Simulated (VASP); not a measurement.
Wanted: the native input for a VASP 6.6.1 run.

```yaml
Task: relaxation of cell and atoms
Functional: PW91
Potentials_or_basis: VASP PAW PBE potentials, release 64 (Cs_sv, Mg)
Cutoff: 600 eV
k_mesh: 5 × 5 × 3
Occupations: fermi-dirac, width 0.05 eV
Spin: no spin polarisation
Further_INCAR_settings: ALGO = Normal; EDIFF = 1e-07; IBRION = 2; EDIFFG = -0.02; NSW = 60; ISIF = 3
```

The structure of CsMg3 lies in POSCAR:

```
CsMg3
1.0
    3.7526040000      0.0000000000      0.0000000000
    0.0000000000      4.9007570000      0.0000000000
    0.0000000000      0.0000000000      8.4345170000
Cs Mg
1 3
Direct
    0.5000000000      0.0000000000      0.1375930000
    0.5000000000      0.5000000000      0.7490380000
    0.0000000000      0.5000000000      0.4491800000
    0.0000000000      0.0000000000      0.6641890000
```

The cell comes from a database or a generator and needn't be the stable form of this composition.

These files were run (other wordings do the same):

INCAR

```
SYSTEM = CsMg3
PREC = Accurate
ENCUT = 600
EDIFF = 1E-7
ISMEAR = -1
SIGMA = 0.05
LREAL = .False.
LASPH = .True.
NELM = 60
ALGO = Normal
ISIF = 3
LWAVE = .False.
LCHARG = .False.
GGA = 91
IBRION = 2
NSW = 60
EDIFFG = -0.02
```

KPOINTS

```
Automatic mesh
0
Gamma
  5 5 3
  0 0 0
```

Potentials or basis: VASP PAW PBE potentials, release 64 (Cs_sv, Mg).

Command:

```bash
$ cat potpaw_PBE.64/Cs_sv/POTCAR potpaw_PBE.64/Mg/POTCAR > POTCAR
$ mpirun -np 1 vasp_std > vasp.out
```

It gave:

| Property | Result |
| --- | --- |
| Relaxed volume | 37.97 Å³/atom |
| Relaxed cell | a = 3.655 Å, b = 5.109 Å, c = 8.134 Å, α = 90.00°, β = 90.00°, γ = 90.00° |
| Space group after relaxing (to 0.05 Å) | Pmm2 (No. 25) |
| Energy gained by relaxing | 7.7 meV/atom |
| Ionic steps | 14 |
| Pressure after relaxing | 0.0 GPa |
| Largest force after relaxing | 0.010 eV/Å |
| Band gap on the k mesh | none (metal or under the smearing width) |

Caveat: the PAW data sets were made with another functional, which shifts forces and pressure a little.

Run time: 2.7 min on 1 thread of Intel(R) Xeon(R) 6975P-C (Granite Rapids) (shared host), peak memory 0.32 GiB.
